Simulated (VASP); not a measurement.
# Ti3InC (Pm-3m) in VASP: single point with PBEsol

Aim: the single point of Ti3InC with PBEsol.

Everything below comes from runs of VASP 6.6.1. Logs are shortened: lines on timing, memory, paths and dates and some standing lists are left out, and cuts for length are marked.

## Step 1: The crystal as given

It takes space group Pm-3m (No. 221, cubic). The conventional cell has a = 4.199 Å, b = 4.199 Å, c = 4.199 Å, α = 90.00°, β = 90.00°, γ = 90.00°. Ti (site symmetry 4/mmm) is surrounded by 2 C at 2.10 Å. In (site symmetry m-3m) has 12 Ti at 2.97 Å as nearest neighbours. C (site symmetry m-3m) has 6 Ti at 2.10 Å as nearest neighbours.

The cell comes from a database or a generator and needn't be the stable form of this composition.

## Step 2: Single point, PBEsol

Contents of INCAR:

```
SYSTEM = Ti3InC
ALGO     = Normal         ! electronic algorithm
EDIFF    = 1E-7           ! SCF threshold, eV
ENCUT    = 520            ! plane-wave cutoff, eV
GGA      = PS             ! functional
ISIF     = 2              ! what is computed and relaxed
ISMEAR   = 0              ! smearing method
LASPH    = .True.         ! aspherical terms in the spheres
LCHARG   = .False.        ! write CHGCAR
LREAL    = .False.        ! projectors in reciprocal space
LWAVE    = .False.        ! write WAVECAR
NBANDS   = 34             ! bands
NELM     = 80             ! most SCF steps
PREC     = Accurate       ! precision mode
SIGMA    = 0.1            ! smearing width, eV
```

Contents of KPOINTS:

```
k-points
0
Gamma
  8 8 8
  0 0 0
```

Contents of POSCAR:

```
Ti3InC
1.0
    4.1989175533      0.0000000000      0.0000000000
    0.0000000000      4.1989175533      0.0000000000
    0.0000000000      0.0000000000      4.1989175533
Ti In C
3 1 1
Direct
    0.5000000000      0.5000000000      0.0000000000
    0.5000000000      0.0000000000      0.5000000000
    0.0000000000      0.5000000000      0.5000000000
    0.0000000000      0.0000000000      0.0000000000
    0.5000000000      0.5000000000      0.5000000000
```

Potentials or basis: VASP PAW PBE potentials, release 64 (Ti_sv, In_d, C).

The run is started by

```console
cat potpaw_PBE.64/Ti_sv/POTCAR potpaw_PBE.64/In_d/POTCAR potpaw_PBE.64/C/POTCAR > POTCAR
mpirun -np 1 vasp_std > vasp.out
```

OUTCAR:

```text
SYSTEM = Ti3InC
   EDIFF = 1E-7
   ENCUT = 520
   GGA = PS
   ISIF = 2
   ISMEAR = 0
   LASPH = .True.
   LREAL = .False.
   NELM = 80
   PREC = Accurate

 ion  position               nearest neighbor table
   1  0.500  0.500  0.000-   5 2.10   5 2.10   4 2.97   4 2.97   4 2.97   4 2.97
   2  0.500  0.000  0.500-   5 2.10   5 2.10   4 2.97   4 2.97   4 2.97   4 2.97
   3  0.000  0.500  0.500-   5 2.10   5 2.10   4 2.97   4 2.97   4 2.97   4 2.97
   4  0.000  0.000  0.000-   1 2.97   2 2.97   3 2.97   2 2.97   3 2.97   1 2.97   3 2.97   3 2.97
                             1 2.97   2 2.97   2 2.97   1 2.97
   5  0.500  0.500  0.500-   1 2.10   2 2.10   3 2.10   1 2.10   2 2.10   3 2.10

  LATTYP: Found a simple cubic cell.
 ALAT       =     4.1989175533

  Lattice vectors:

 A1 = (   4.1989175533,   0.0000000000,   0.0000000000)
 A2 = (   0.0000000000,   4.1989175533,   0.0000000000)
 A3 = (   0.0000000000,   0.0000000000,   4.1989175533)

Analysis of symmetry for initial positions (statically):
=====================================================================
 Subroutine PRICEL returns:
 Original cell was already a primitive cell.

 Routine SETGRP: Setting up the symmetry group for a
 simple cubic supercell.

 Subroutine GETGRP returns: Found 48 space group operations
[... 9 lines left out ...]

 Routine SETGRP: Setting up the symmetry group for a
 simple cubic supercell.

 Subroutine GETGRP returns: Found 48 space group operations
[... 11 lines left out ...]
                                     Primitive cell

  volume of cell :      74.0307

  direct lattice vectors                    reciprocal lattice vectors
     4.198917553  0.000000000  0.000000000     0.238156617  0.000000000  0.000000000
     0.000000000  4.198917553  0.000000000     0.000000000  0.238156617  0.000000000
     0.000000000  0.000000000  4.198917553     0.000000000  0.000000000  0.238156617

  length of vectors
     4.198917553  4.198917553  4.198917553     0.238156617  0.238156617  0.238156617

  position of ions in fractional coordinates (direct lattice)
     0.500000000  0.500000000  0.000000000
     0.500000000  0.000000000  0.500000000
     0.000000000  0.500000000  0.500000000
     0.000000000  0.000000000  0.000000000
     0.500000000  0.500000000  0.500000000

  ion indices of the primitive-cell ions
   primitive index   ion index
                 1           1
                 2           2
                 3           3
                 4           4
                 5           5

----------------------------------------------------------------------------------------

 KPOINTS: k-points

Automatic generation of k-mesh.
 Grid dimensions read from file:
 generate k-points for:    8    8    8

 Generating k-lattice:

  Cartesian coordinates                     Fractional coordinates (reciprocal lattice)
     0.029769577  0.000000000  0.000000000     0.125000000  0.000000000  0.000000000
     0.000000000  0.029769577  0.000000000     0.000000000  0.125000000  0.000000000
     0.000000000  0.000000000  0.029769577     0.000000000  0.000000000  0.125000000

  Length of vectors
     0.029769577  0.029769577  0.029769577

  Shift w.r.t. Gamma in fractional coordinates (k-lattice)
     0.000000000  0.000000000  0.000000000

 Subroutine IBZKPT returns following result:
 ===========================================

 Found     35 irreducible k-points:

 Following reciprocal coordinates:
            Coordinates               Weight
  0.000000  0.000000  0.000000      1.000000
  0.125000  0.000000  0.000000      6.000000
  0.250000  0.000000  0.000000      6.000000
  0.375000  0.000000  0.000000      6.000000
  0.500000  0.000000  0.000000      3.000000
  0.125000  0.125000  0.000000     12.000000
[... 16 lines left out ...]
  0.375000  0.375000  0.125000     24.000000
  0.500000  0.375000  0.125000     24.000000
 [... further k-points ...]
   k-points           NKPTS =     35   k-points in BZ     NKDIM =     35   number of bands    NBANDS=     34
   number of dos      NEDOS =    301   number of ions     NIONS =      5
   total plane-waves  NPLWV =  32768
   dimension x,y,z NGX =    32 NGY =   32 NGZ =   32
   dimension x,y,z NGXF=    64 NGYF=   64 NGZF=   64
   ions per type =               3   1   1
   NGX,Y,Z   is equivalent  to a cutoff of  12.67, 12.67, 12.67 a.u.
   NGXF,Y,Z  is equivalent  to a cutoff of  25.34, 25.34, 25.34 a.u.
 SYSTEM =  Ti3InC
   PREC   = accura    normal or accurate (medium, high low for compatibility)
   ISTART =      0    job   : 0-new  1-cont  2-samecut
   ICHARG =      2    charge: 1-file 2-atom 10-const
   ISPIN  =      1    spin polarized calculation?
   LNONCOLLINEAR =      F non collinear calculations
   LSORBIT =      F    spin-orbit coupling
   LASPH  =      T    aspherical Exc in radial PAW
   ENCUT  =  520.0 eV  38.22 Ry    6.18 a.u.   7.81  7.81  7.81*2*pi/ulx,y,z
   NELM   =     80;   NELMIN=  2; NELMDL= -5     # of ELM steps
   EDIFF  = 0.1E-06   stopping-criterion for ELM
   LREAL  =      F    real-space projection
   EDIFFG = 0.1E-05   stopping-criterion for IOM
   NSW    =      0    number of steps for IOM
   IBRION =     -1    ionic relax: 0-MD 1-quasi-New 2-CG
   NFREE  =      0    steps in history (QN), initial steepest desc. (CG)
   ISIF   =      2    stress and relaxation
   ISYM   =      2    0-nonsym 1-usesym 2-fastsym
   POTIM  = 0.5000    time-step for ionic-motion
   TEBEG  =    0.0;   TEEND  =   0.0 temperature during run
   PSTRESS=    0.0 pullay stress
   NELECT =      53.0000    total number of electrons
   NUPDOWN=      -1.0000    fix difference up-down
   EMIN   =  10.00;   EMAX   =-10.00  energy-range for DOS
   EFERMI =   0.00;   METHOD = LEGACY
   ISMEAR =     0;   SIGMA  =   0.10  broadening in eV -4-tet -1-fermi 0-gaus
   EFERMI_NEDOS =   21; number of points for ismear=-14 and -15
   IALGO  =     38    algorithm
   IMIX   =      4    mixing-type and parameters
     AMIX     =   0.40;   BMIX     =  1.00
     AMIX_MAG =   1.60;   BMIX_MAG =  1.00
  volume/ion in A,a.u.               =      14.81        99.92
  Fermi-wavevector in a.u.,A,eV,Ry     =   1.464523  2.767547 29.182139  2.144827
  Thomas-Fermi vector in A             =   2.580489
   LORBIT       =      0    0 simple, 1 ext, 2 COOP (PROOUT), +10 PAW based schemes
   GGA     = PS    functional components
   LHFCALC =     F    Hartree Fock is set to
   AEXX    =    0.0000 exact exchange contribution
   IVDW    =     0    specifies the selected vdW correction
   LEPSILON=     F    determine dielectric tensor
   LRPA    =     F    only Hartree local field effects (RPA)
 non-spin polarized calculation
 Gauss-broadening in eV      SIGMA  =   0.10
  energy-cutoff  :      520.00
  volume of cell :       74.03
 maximum number of plane-waves:      2012
 NGX is ok and might be reduce to    32
   NGX = 15   NGY = 15   NGZ = 15

 number of electron      52.9999995 magnetization

 Free energy of the ion-electron system (eV)
  ---------------------------------------------------
  ext. energy  EPLUGINS =         0.00000000
  ---------------------------------------------------
  free energy    TOTEN  =       -40.76357287 eV

  energy without entropy =      -40.74521585  energy(sigma->0) =      -40.75439436

 E-fermi :   9.4806     XC(G=0): -12.0415

 val. band max:        9.4799934723   @ k =   0.3750   0.3750   0.0000
 cond. band min:       9.4842412450   @ k =   0.5000   0.3750   0.0000
 fundamental gap:      0.0042477727
 Fermi energy:         9.4806248398

 k-point     1 :       0.0000    0.0000    0.0000
  band No.  band energies     occupation
      1     -47.2684      2.00000
      2     -47.1638      2.00000
      3     -47.1638      2.00000
      4     -23.8065      2.00000
      5     -23.8065      2.00000
      6     -23.8065      2.00000
[... 26 lines left out ...]
     33      11.9852      0.00000
     34      11.9852      0.00000

 k-point     2 :       0.1250    0.0000    0.0000
  band No.  band energies     occupation
      1     -47.2648      2.00000
      2     -47.1673      2.00000
      3     -47.1638      2.00000
      4     -23.7977      2.00000
      5     -23.7977      2.00000
      6     -23.7935      2.00000
[... 26 lines left out ...]
     33      12.4168      0.00000
     34      12.4217      0.00000

 k-point     3 :       0.2500    0.0000    0.0000
  band No.  band energies     occupation
      1     -47.2550      2.00000
      2     -47.1771      2.00000
      3     -47.1637      2.00000
      4     -23.7740      2.00000
      5     -23.7740      2.00000
      6     -23.7562      2.00000
[... 26 lines left out ...]
     33      11.9942      0.00000
     34      12.6831      0.00000

 k-point     4 :       0.3750    0.0000    0.0000
  band No.  band energies     occupation
      1     -47.2417      2.00000
      2     -47.1904      2.00000
      3     -47.1636      2.00000
      4     -23.7446      2.00000
      5     -23.7446      2.00000
      6     -23.7018      2.00000
[... 26 lines left out ...]
     33      11.7018      0.00000
     34      12.6400      0.00000

 k-point     5 :       0.5000    0.0000    0.0000
  band No.  band energies     occupation
      1     -47.2334      2.00000
      2     -47.1987      2.00000
      3     -47.1635      2.00000
      4     -23.7291      2.00000
      5     -23.7291      2.00000
      6     -23.6621      2.00000
[... 621 lines left out ...]
 k-point    22 :       0.5000    0.2500    0.1250
  band No.  band energies     occupation
      1     -47.2212      2.00000
      2     -47.1985      2.00000
      3     -47.1756      2.00000
      4     -23.7938      2.00000
      5     -23.7435      2.00000
      6     -23.6827      2.00000
[... 26 lines left out ...]
     33      11.2937      0.00000
     34      12.1057      0.00000

 k-point    23 :       0.3750    0.3750    0.1250
  band No.  band energies     occupation
      1     -47.2186      2.00000
      2     -47.1933      2.00000
      3     -47.1833      2.00000
      4     -23.8168      2.00000
      5     -23.7573      2.00000
      6     -23.6817      2.00000
[... 26 lines left out ...]
     33      11.3433      0.00000
     34      11.9516      0.00000

 k-point    24 :       0.5000    0.3750    0.1250
  band No.  band energies     occupation
      1     -47.2107      2.00000
      2     -47.1984      2.00000
      3     -47.1860      2.00000
      4     -23.8126      2.00000
      5     -23.7776      2.00000
      6     -23.6839      2.00000
[... 26 lines left out ...]
     33      11.3878      0.00000
     34      11.8165      0.00000

 [... further k-points ...]
[... 5 lines left out ...]
  --------------------------------------------------------------------------------------
  -------------------------------------------------------------------------------------
  Total        0.0481473      0.0481473      0.0481473      0.0000000      0.0000000     -0.0000000
  in kB        1.0420059      1.0420059      1.0420059      0.0000000      0.0000000     -0.0000000
  external PRESSURE =       1.0420059 kB  Pullay stress =       0.0000000 kB

 VOLUME and BASIS-vectors are now :
 -----------------------------------------------------------------------------
  energy-cutoff  :      520.00
  volume of cell :       74.03
      direct lattice vectors                 reciprocal lattice vectors
     4.198917553  0.000000000  0.000000000     0.238156617  0.000000000  0.000000000
     0.000000000  4.198917553  0.000000000     0.000000000  0.238156617  0.000000000
     0.000000000  0.000000000  4.198917553     0.000000000  0.000000000  0.238156617

 POSITION                                       TOTAL-FORCE (eV/Angst)
 -----------------------------------------------------------------------------------
      2.09946      2.09946      0.00000         0.000000      0.000000      0.000000
      2.09946      0.00000      2.09946         0.000000      0.000000      0.000000
      0.00000      2.09946      2.09946         0.000000      0.000000      0.000000
      0.00000      0.00000      0.00000         0.000000      0.000000      0.000000
      2.09946      2.09946      2.09946         0.000000      0.000000      0.000000
 -----------------------------------------------------------------------------------
    total drift:                                0.000000     -0.000000     -0.000000

  FREE ENERGIE OF THE ION-ELECTRON SYSTEM (eV)
  ---------------------------------------------------
  free  energy   TOTEN  =       -40.7635728697 eV

  energy  without entropy=      -40.7452158488  energy(sigma->0) =      -40.75439436
```

Run time: 48 s. Hardware: 1 thread of Intel Xeon 6975P-C (Granite Rapids), shared host; peak memory 0.23 GiB.

What came out:

- Free energy: -40.7636 eV
- Pressure: 0.1 GPa
- Band gap on the k mesh: none (metal or under the smearing width)

Levels at points of the mesh, in eV from the Fermi level:
| k point | band 23 | band 24 | band 25 | band 26 | band 27 | band 28 | band 29 | band 30 | band 31 | band 32 |
| --- | --- | --- | --- | --- | --- | --- | --- | --- | --- | --- |
| (0.00, 0.00, 0.00) | -1.48 | -1.48 | -1.39 | -1.39 | -1.39 | 1.46 | 1.46 | 1.46 | 2.07 | 2.07 |
| (0.50, 0.00, 0.00) | -2.58 | -1.62 | -1.62 | -1.11 | -0.31 | 0.51 | 0.95 | 1.38 | 1.38 | 1.60 |
| (0.50, 0.50, 0.00) | -2.40 | -2.40 | -1.68 | 0.20 | 0.20 | 0.31 | 0.31 | 1.22 | 1.27 | 1.88 |
| (0.50, 0.50, 0.50) | -1.69 | -1.69 | -1.69 | 0.33 | 0.33 | 0.33 | 0.36 | 0.36 | 0.36 | 1.88 |

Caveat: the PAW data sets were made with another functional, which shifts forces and pressure a little.
